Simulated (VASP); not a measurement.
# Ta2PbSe4 in VASP: further runs

Aim: see how the results for Ta2PbSe4 move with the level of theory and the settings. Levels: PBE, revPBE+D2. Tasks: work function, optical spectrum.

Program: VASP 6.6.1. These are calculated values, not measurements. Logs are shortened: lines on timing, memory, paths and dates and some standing lists are left out, and cuts for length are marked.

## 1. The cell of the first run

The cell holds a slab with vacuum, 7 atoms: a = 3.440 Å, b = 3.440 Å, c = 27.903 Å, α = 90.00°, β = 90.00°, γ = 120.00°.

## 2. Work function, PBE (the (0 0 1) slab of TaPbSe2, cut from the database cell, not relaxed)

File INCAR:

```
ALGO = Normal
DIPOL = 0.5 0.5 0.500
EDIFF = 1E-7
ENCUT = 520
GGA = PE
IDIPOL = 3
ISIF = 2
ISMEAR = 0
LASPH = True
LCHARG = True
LDIPOL = True
LELF = True
LREAL = False
LVACPOTAV = True
LVHAR = True
LWAVE = False
NELM = 60
PREC = Accurate
SIGMA = 0.05
```

File KPOINTS:

```
k-points
0
Gamma
  9 9 1
```

File POSCAR:

```
Ta2PbSe4
1.0
    3.4400011306      0.0000000000      0.0000000000
   -1.7200005653      2.9791283681      0.0000000000
    0.0000000000      0.0000000000     27.9030000000
Se Ta Pb
4 2 1
Direct
    0.6666666667      0.3333333334      0.2687883023
    0.6666666667      0.3333333334      0.3961222808
    0.6666666667      0.3333333334      0.6038777192
    0.6666666667      0.3333333334      0.7312116977
    0.0000000000      0.0000000000      0.3324552915
    0.0000000000      0.0000000000      0.6675447085
    0.6666666667      0.3333333334      0.5000000000
```

Potentials or basis: VASP PAW PBE potentials, release 64 (Se, Ta_pv, Pb_d).

Started as:

```sh
$ cat potpaw_PBE.64/Se/POTCAR potpaw_PBE.64/Ta_pv/POTCAR potpaw_PBE.64/Pb_d/POTCAR > POTCAR
$ mpirun -np 1 vasp_std > vasp.out
```

OUTCAR:

```text
EDIFF = 1E-7
   ENCUT = 520
   GGA = PE
   ISIF = 2
   ISMEAR = 0
   LASPH = True
   LREAL = False
   NELM = 60
   PREC = Accurate

 ion  position               nearest neighbor table
   1  0.667  0.333  0.269-   5 2.66   5 2.66   5 2.66
   2  0.667  0.333  0.396-   5 2.66   5 2.66   5 2.66   7 2.90
   3  0.667  0.333  0.604-   6 2.66   6 2.66   6 2.66   7 2.90
   4  0.667  0.333  0.731-   6 2.66   6 2.66   6 2.66
   5  0.000  0.000  0.332-   1 2.66   1 2.66   1 2.66   2 2.66   2 2.66   2 2.66
   6  0.000  0.000  0.668-   4 2.66   4 2.66   4 2.66   3 2.66   3 2.66   3 2.66
   7  0.667  0.333  0.500-   2 2.90   3 2.90

  LATTYP: Found a hexagonal cell.
 ALAT       =     3.4400011306
 C/A-ratio  =     8.1113345434

  Lattice vectors:

 A1 = (   3.4400011306,   0.0000000000,   0.0000000000)
 A2 = (  -1.7200005653,   2.9791283681,   0.0000000000)
 A3 = (   0.0000000000,   0.0000000000,  27.9030000000)

Analysis of symmetry for initial positions (statically):
=====================================================================
 Subroutine PRICEL returns:
 Original cell was already a primitive cell.

 Routine SETGRP: Setting up the symmetry group for a
 hexagonal supercell.

 Subroutine GETGRP returns: Found 12 space group operations
 (whereof 12 operations were pure point group operations)
 out of a pool of 24 trial point group operations.

The static configuration has the point symmetry D_3h.

Analysis of symmetry for dynamics (positions and initial velocities):
=====================================================================
 Subroutine PRICEL returns:
 Original cell was already a primitive cell.

 Routine SETGRP: Setting up the symmetry group for a
 hexagonal supercell.

 Subroutine GETGRP returns: Found 12 space group operations
 (whereof 12 operations were pure point group operations)
 out of a pool of 24 trial point group operations.

The dynamic configuration has the point symmetry D_3h.

 Subroutine INISYM returns: Found 12 space group operations
 (whereof 12 operations are pure point group operations),
 and found     1 'primitive' translations

----------------------------------------------------------------------------------------

                                     Primitive cell

  volume of cell :     285.9557

  direct lattice vectors                    reciprocal lattice vectors
     3.440001131  0.000000000  0.000000000     0.290697579  0.167834325  0.000000000
    -1.720000565  2.979128368  0.000000000     0.000000000  0.335668651  0.000000000
     0.000000000  0.000000000 27.903000000     0.000000000  0.000000000  0.035838440

  length of vectors
     3.440001131  3.440001131 27.903000000     0.335668651  0.335668651  0.035838440

  position of ions in fractional coordinates (direct lattice)
     0.666666667  0.333333333  0.268788302
     0.666666667  0.333333333  0.396122281
     0.666666667  0.333333333  0.603877719
     0.666666667  0.333333333  0.731211698
     0.000000000  0.000000000  0.332455291
     0.000000000  0.000000000  0.667544709
     0.666666667  0.333333333  0.500000000

  ion indices of the primitive-cell ions
   primitive index   ion index
                 1           1
                 2           2
                 3           3
                 4           4
                 5           5
                 6           6
                 7           7

----------------------------------------------------------------------------------------

 KPOINTS: k-points

Automatic generation of k-mesh.
 Grid dimensions read from file:
 generate k-points for:    9    9    1

 Generating k-lattice:

  Cartesian coordinates                     Fractional coordinates (reciprocal lattice)
     0.032299731  0.018648258  0.000000000     0.111111111  0.000000000  0.000000000
     0.000000000  0.037296517  0.000000000     0.000000000  0.111111111  0.000000000
     0.000000000  0.000000000  0.035838440     0.000000000  0.000000000  1.000000000

  Length of vectors
     0.037296517  0.037296517  0.035838440

  Shift w.r.t. Gamma in fractional coordinates (k-lattice)
     0.000000000  0.000000000  0.000000000

 Subroutine IBZKPT returns following result:
 ===========================================

 Found     12 irreducible k-points:

 Following reciprocal coordinates:
            Coordinates               Weight
  0.000000  0.000000  0.000000      1.000000
  0.111111  0.000000  0.000000      6.000000
  0.222222  0.000000  0.000000      6.000000
  0.333333  0.000000  0.000000      6.000000
  0.444444  0.000000  0.000000      6.000000
  0.111111  0.111111  0.000000      6.000000
  0.222222  0.111111  0.000000     12.000000
  0.333333  0.111111  0.000000     12.000000
  0.444444  0.111111  0.000000      6.000000
  0.222222  0.222222  0.000000      6.000000
  0.333333  0.222222  0.000000     12.000000
  0.333333  0.333333  0.000000      2.000000
   k-points           NKPTS =     12   k-points in BZ     NKDIM =     12   number of bands    NBANDS=     36
   number of dos      NEDOS =    301   number of ions     NIONS =      7
   total plane-waves  NPLWV = 164640
   dimension x,y,z NGX =    28 NGY =   28 NGZ =  210
   dimension x,y,z NGXF=    56 NGYF=   56 NGZF=  420
   ions per type =               4   2   1
   NGX,Y,Z   is equivalent  to a cutoff of  13.53, 13.53, 12.51 a.u.
   NGXF,Y,Z  is equivalent  to a cutoff of  27.06, 27.06, 25.02 a.u.
 SYSTEM =  unknown system
   PREC   = accura    normal or accurate (medium, high low for compatibility)
   ISTART =      0    job   : 0-new  1-cont  2-samecut
   ICHARG =      2    charge: 1-file 2-atom 10-const
   ISPIN  =      1    spin polarized calculation?
   LNONCOLLINEAR =      F non collinear calculations
   LSORBIT =      F    spin-orbit coupling
   LASPH  =      T    aspherical Exc in radial PAW
   ENCUT  =  520.0 eV  38.22 Ry    6.18 a.u.   6.40  6.40 51.88*2*pi/ulx,y,z
   NELM   =     60;   NELMIN=  2; NELMDL= -5     # of ELM steps
   EDIFF  = 0.1E-06   stopping-criterion for ELM
   LREAL  =      F    real-space projection
   EDIFFG = 0.1E-05   stopping-criterion for IOM
   NSW    =      0    number of steps for IOM
   IBRION =     -1    ionic relax: 0-MD 1-quasi-New 2-CG
   NFREE  =      0    steps in history (QN), initial steepest desc. (CG)
   ISIF   =      2    stress and relaxation
   ISYM   =      2    0-nonsym 1-usesym 2-fastsym
   POTIM  = 0.5000    time-step for ionic-motion
   TEBEG  =    0.0;   TEEND  =   0.0 temperature during run
   PSTRESS=    0.0 pullay stress
   NELECT =      60.0000    total number of electrons
   NUPDOWN=      -1.0000    fix difference up-down
   EMIN   =  10.00;   EMAX   =-10.00  energy-range for DOS
   EFERMI =   0.00;   METHOD = LEGACY
   ISMEAR =     0;   SIGMA  =   0.05  broadening in eV -4-tet -1-fermi 0-gaus
   EFERMI_NEDOS =   21; number of points for ismear=-14 and -15
   IALGO  =     38    algorithm
   IMIX   =      4    mixing-type and parameters
     AMIX     =   0.40;   BMIX     =  1.00
     AMIX_MAG =   1.60;   BMIX_MAG =  1.00
  volume/ion in A,a.u.               =      40.85       275.67
  Fermi-wavevector in a.u.,A,eV,Ry     =   0.972805  1.838334 12.875861  0.946349
  Thomas-Fermi vector in A             =   2.103133
   LORBIT       =      0    0 simple, 1 ext, 2 COOP (PROOUT), +10 PAW based schemes
   GGA     = PE    functional components
   LHFCALC =     F    Hartree Fock is set to
   AEXX    =    0.0000 exact exchange contribution
   IVDW    =     0    specifies the selected vdW correction
   LEPSILON=     F    determine dielectric tensor
   LRPA    =     F    only Hartree local field effects (RPA)
 non-spin polarized calculation
 Gauss-broadening in eV      SIGMA  =   0.05
  energy-cutoff  :      520.00
  volume of cell :      285.96
 maximum number of plane-waves:      7747
 NGX is ok and might be reduce to    28
   NGX = 13   NGY = 13   NGZ =103

 dipolmoment           0.000000      0.000000      0.000000 electrons x Angstroem

 number of electron      60.0000009 magnetization

 dipolmoment           0.000000      0.000000     -0.000000 electrons x Angstroem

 Free energy of the ion-electron system (eV)
  ---------------------------------------------------
  ext. energy  EPLUGINS =         0.00000000
  ---------------------------------------------------
  free energy    TOTEN  =       -45.93431923 eV

  energy without entropy =      -45.93014529  energy(sigma->0) =      -45.93223226

 E-fermi :   0.3971     XC(G=0):  -6.2502

 val. band max:        0.3658574582   @ k =   0.2222   0.2222   0.0000
 cond. band min:       0.4082209525   @ k =   0.4444   0.1111   0.0000
 fundamental gap:      0.0423634943
 Fermi energy:         0.3971242409

 k-point     1 :       0.0000    0.0000    0.0000
  band No.  band energies     occupation
      1     -34.2570      2.00000
      2     -34.2570      2.00000
      3     -34.2032      2.00000
      4     -34.2032      2.00000
      5     -34.2032      2.00000
      6     -34.2032      2.00000
[... 28 lines left out ...]
     35       3.1979      0.00000
     36       3.5467      0.00000

 k-point     2 :       0.1111    0.0000    0.0000
  band No.  band energies     occupation
      1     -34.2525      2.00000
      2     -34.2525      2.00000
      3     -34.2267      2.00000
      4     -34.2267      2.00000
      5     -34.2087      2.00000
      6     -34.2087      2.00000
[... 28 lines left out ...]
     35       3.2378      0.00000
     36       3.2605      0.00000

 k-point     3 :       0.2222    0.0000    0.0000
  band No.  band energies     occupation
      1     -34.2856      2.00000
      2     -34.2856      2.00000
      3     -34.2413      2.00000
      4     -34.2413      2.00000
      5     -34.2227      2.00000
      6     -34.2227      2.00000
[... 28 lines left out ...]
     35       3.0291      0.00000
     36       3.1765      0.00000

 k-point     4 :       0.3333    0.0000    0.0000
  band No.  band energies     occupation
      1     -34.3518      2.00000
      2     -34.3518      2.00000
      3     -34.2385      2.00000
      4     -34.2385      2.00000
      5     -34.2286      2.00000
      6     -34.2286      2.00000
[... 28 lines left out ...]
     35       3.2014      0.00000
     36       3.4758      0.00000

 k-point     5 :       0.4444    0.0000    0.0000
  band No.  band energies     occupation
      1     -34.3945      2.00000
      2     -34.3945      2.00000
      3     -34.2488      2.00000
      4     -34.2488      2.00000
      5     -34.2202      2.00000
      6     -34.2202      2.00000
[... 28 lines left out ...]
     35       3.6125      0.00000
     36       3.6416      0.00000

 k-point     6 :       0.1111    0.1111    0.0000
  band No.  band energies     occupation
      1     -34.2658      2.00000
      2     -34.2658      2.00000
      3     -34.2447      2.00000
      4     -34.2447      2.00000
      5     -34.2205      2.00000
      6     -34.2205      2.00000
[... 28 lines left out ...]
     35       3.0889      0.00000
     36       3.1335      0.00000

 k-point     7 :       0.2222    0.1111    0.0000
  band No.  band energies     occupation
      1     -34.3235      2.00000
      2     -34.3235      2.00000
      3     -34.2402      2.00000
      4     -34.2402      2.00000
      5     -34.2327      2.00000
      6     -34.2327      2.00000
[... 28 lines left out ...]
     35       3.1658      0.00000
     36       3.3688      0.00000

 k-point     8 :       0.3333    0.1111    0.0000
  band No.  band energies     occupation
      1     -34.3734      2.00000
      2     -34.3734      2.00000
      3     -34.2577      2.00000
      4     -34.2577      2.00000
      5     -34.2222      2.00000
      6     -34.2222      2.00000
[... 28 lines left out ...]
     35       3.5431      0.00000
     36       3.7492      0.00000

 k-point     9 :       0.4444    0.1111    0.0000
  band No.  band energies     occupation
      1     -34.3929      2.00000
      2     -34.3929      2.00000
      3     -34.2647      2.00000
      4     -34.2647      2.00000
      5     -34.2180      2.00000
      6     -34.2180      2.00000
[... 28 lines left out ...]
     35       3.5608      0.00000
     36       3.8159      0.00000

 k-point    10 :       0.2222    0.2222    0.0000
  band No.  band energies     occupation
      1     -34.3556      2.00000
      2     -34.3556      2.00000
      3     -34.2710      2.00000
      4     -34.2710      2.00000
      5     -34.2230      2.00000
      6     -34.2230      2.00000
[... 28 lines left out ...]
     35       3.4467      0.00000
     36       3.7424      0.00000

 k-point    11 :       0.3333    0.2222    0.0000
  band No.  band energies     occupation
      1     -34.3709      2.00000
      2     -34.3709      2.00000
      3     -34.2965      2.00000
      4     -34.2965      2.00000
      5     -34.2166      2.00000
      6     -34.2166      2.00000
[... 28 lines left out ...]
     35       3.4460      0.00000
     36       3.6029      0.00000

 k-point    12 :       0.3333    0.3333    0.0000
  band No.  band energies     occupation
      1     -34.3500      2.00000
      2     -34.3500      2.00000
      3     -34.3317      2.00000
      4     -34.3317      2.00000
      5     -34.2144      2.00000
      6     -34.2144      2.00000
[... 28 lines left out ...]
     35       3.0555      0.00000
     36       3.3016      0.00000

------------------------ aborting loop because EDIFF is reached ----------------------------------------

  FORCE on cell =-STRESS in cart. coord.  units (eV):
  Direction    XX          YY          ZZ          XY          YZ          ZX
  --------------------------------------------------------------------------------------
  -------------------------------------------------------------------------------------
  Total       -0.8295207     -0.8295207     -5.2880976      0.0000000      0.0000000     -0.0000000
  in kB       -4.6477107     -4.6477107    -29.6286146      0.0000000      0.0000000     -0.0000000
  external PRESSURE =     -12.9746787 kB  Pullay stress =       0.0000000 kB

 VOLUME and BASIS-vectors are now :
 -----------------------------------------------------------------------------
  energy-cutoff  :      520.00
  volume of cell :      285.96
      direct lattice vectors                 reciprocal lattice vectors
     3.440001131  0.000000000  0.000000000     0.290697579  0.167834325  0.000000000
    -1.720000565  2.979128368  0.000000000     0.000000000  0.335668651  0.000000000
     0.000000000  0.000000000 27.903000000     0.000000000  0.000000000  0.035838440

 POSITION                                       TOTAL-FORCE (eV/Angst)
 -----------------------------------------------------------------------------------
      1.72000      0.99304      7.50000         0.000000     -0.000000      1.150035
      1.72000      0.99304     11.05300        -0.000000     -0.000000     -1.662551
      1.72000      0.99304     16.85000        -0.000000     -0.000000      1.662551
      1.72000      0.99304     20.40300         0.000000     -0.000000     -1.150035
      0.00000      0.00000      9.27650         0.000000      0.000000      0.006610
      0.00000      0.00000     18.62650         0.000000     -0.000000     -0.006610
      1.72000      0.99304     13.95150         0.000000      0.000000      0.000000
 -----------------------------------------------------------------------------------
    total drift:                               -0.000000     -0.000000      0.000000

  FREE ENERGIE OF THE ION-ELECTRON SYSTEM (eV)
  ---------------------------------------------------
  free  energy   TOTEN  =       -45.9343192316 eV

  energy  without entropy=      -45.9301452930  energy(sigma->0) =      -45.93223226

 vacuum level on the upper side and lower side of the slab         5.805         5.805
```

Run time: 2.2 min. Hardware: 1 thread of Intel Xeon 6975P-C (Granite Rapids), shared host; peak memory 0.49 GiB.

Results:

```
Free energy                     : -45.9343 eV
Largest force                   : 1.663 eV/Å
Band gap on the k mesh          : none (metal or under the smearing width)
Work function of the upper face : 5.41 eV
Work function of the lower face : 5.41 eV
```

Forces in eV/Å, atoms in the order of the input:
```
Se   0.000  0.000  1.150
Se   0.000  0.000 -1.663
Se   0.000  0.000  1.663
Se   0.000  0.000 -1.150
Ta   0.000  0.000  0.007
Ta   0.000  0.000 -0.007
Pb   0.000  0.000  0.000
```

(Part 1 of 2 ends here.)
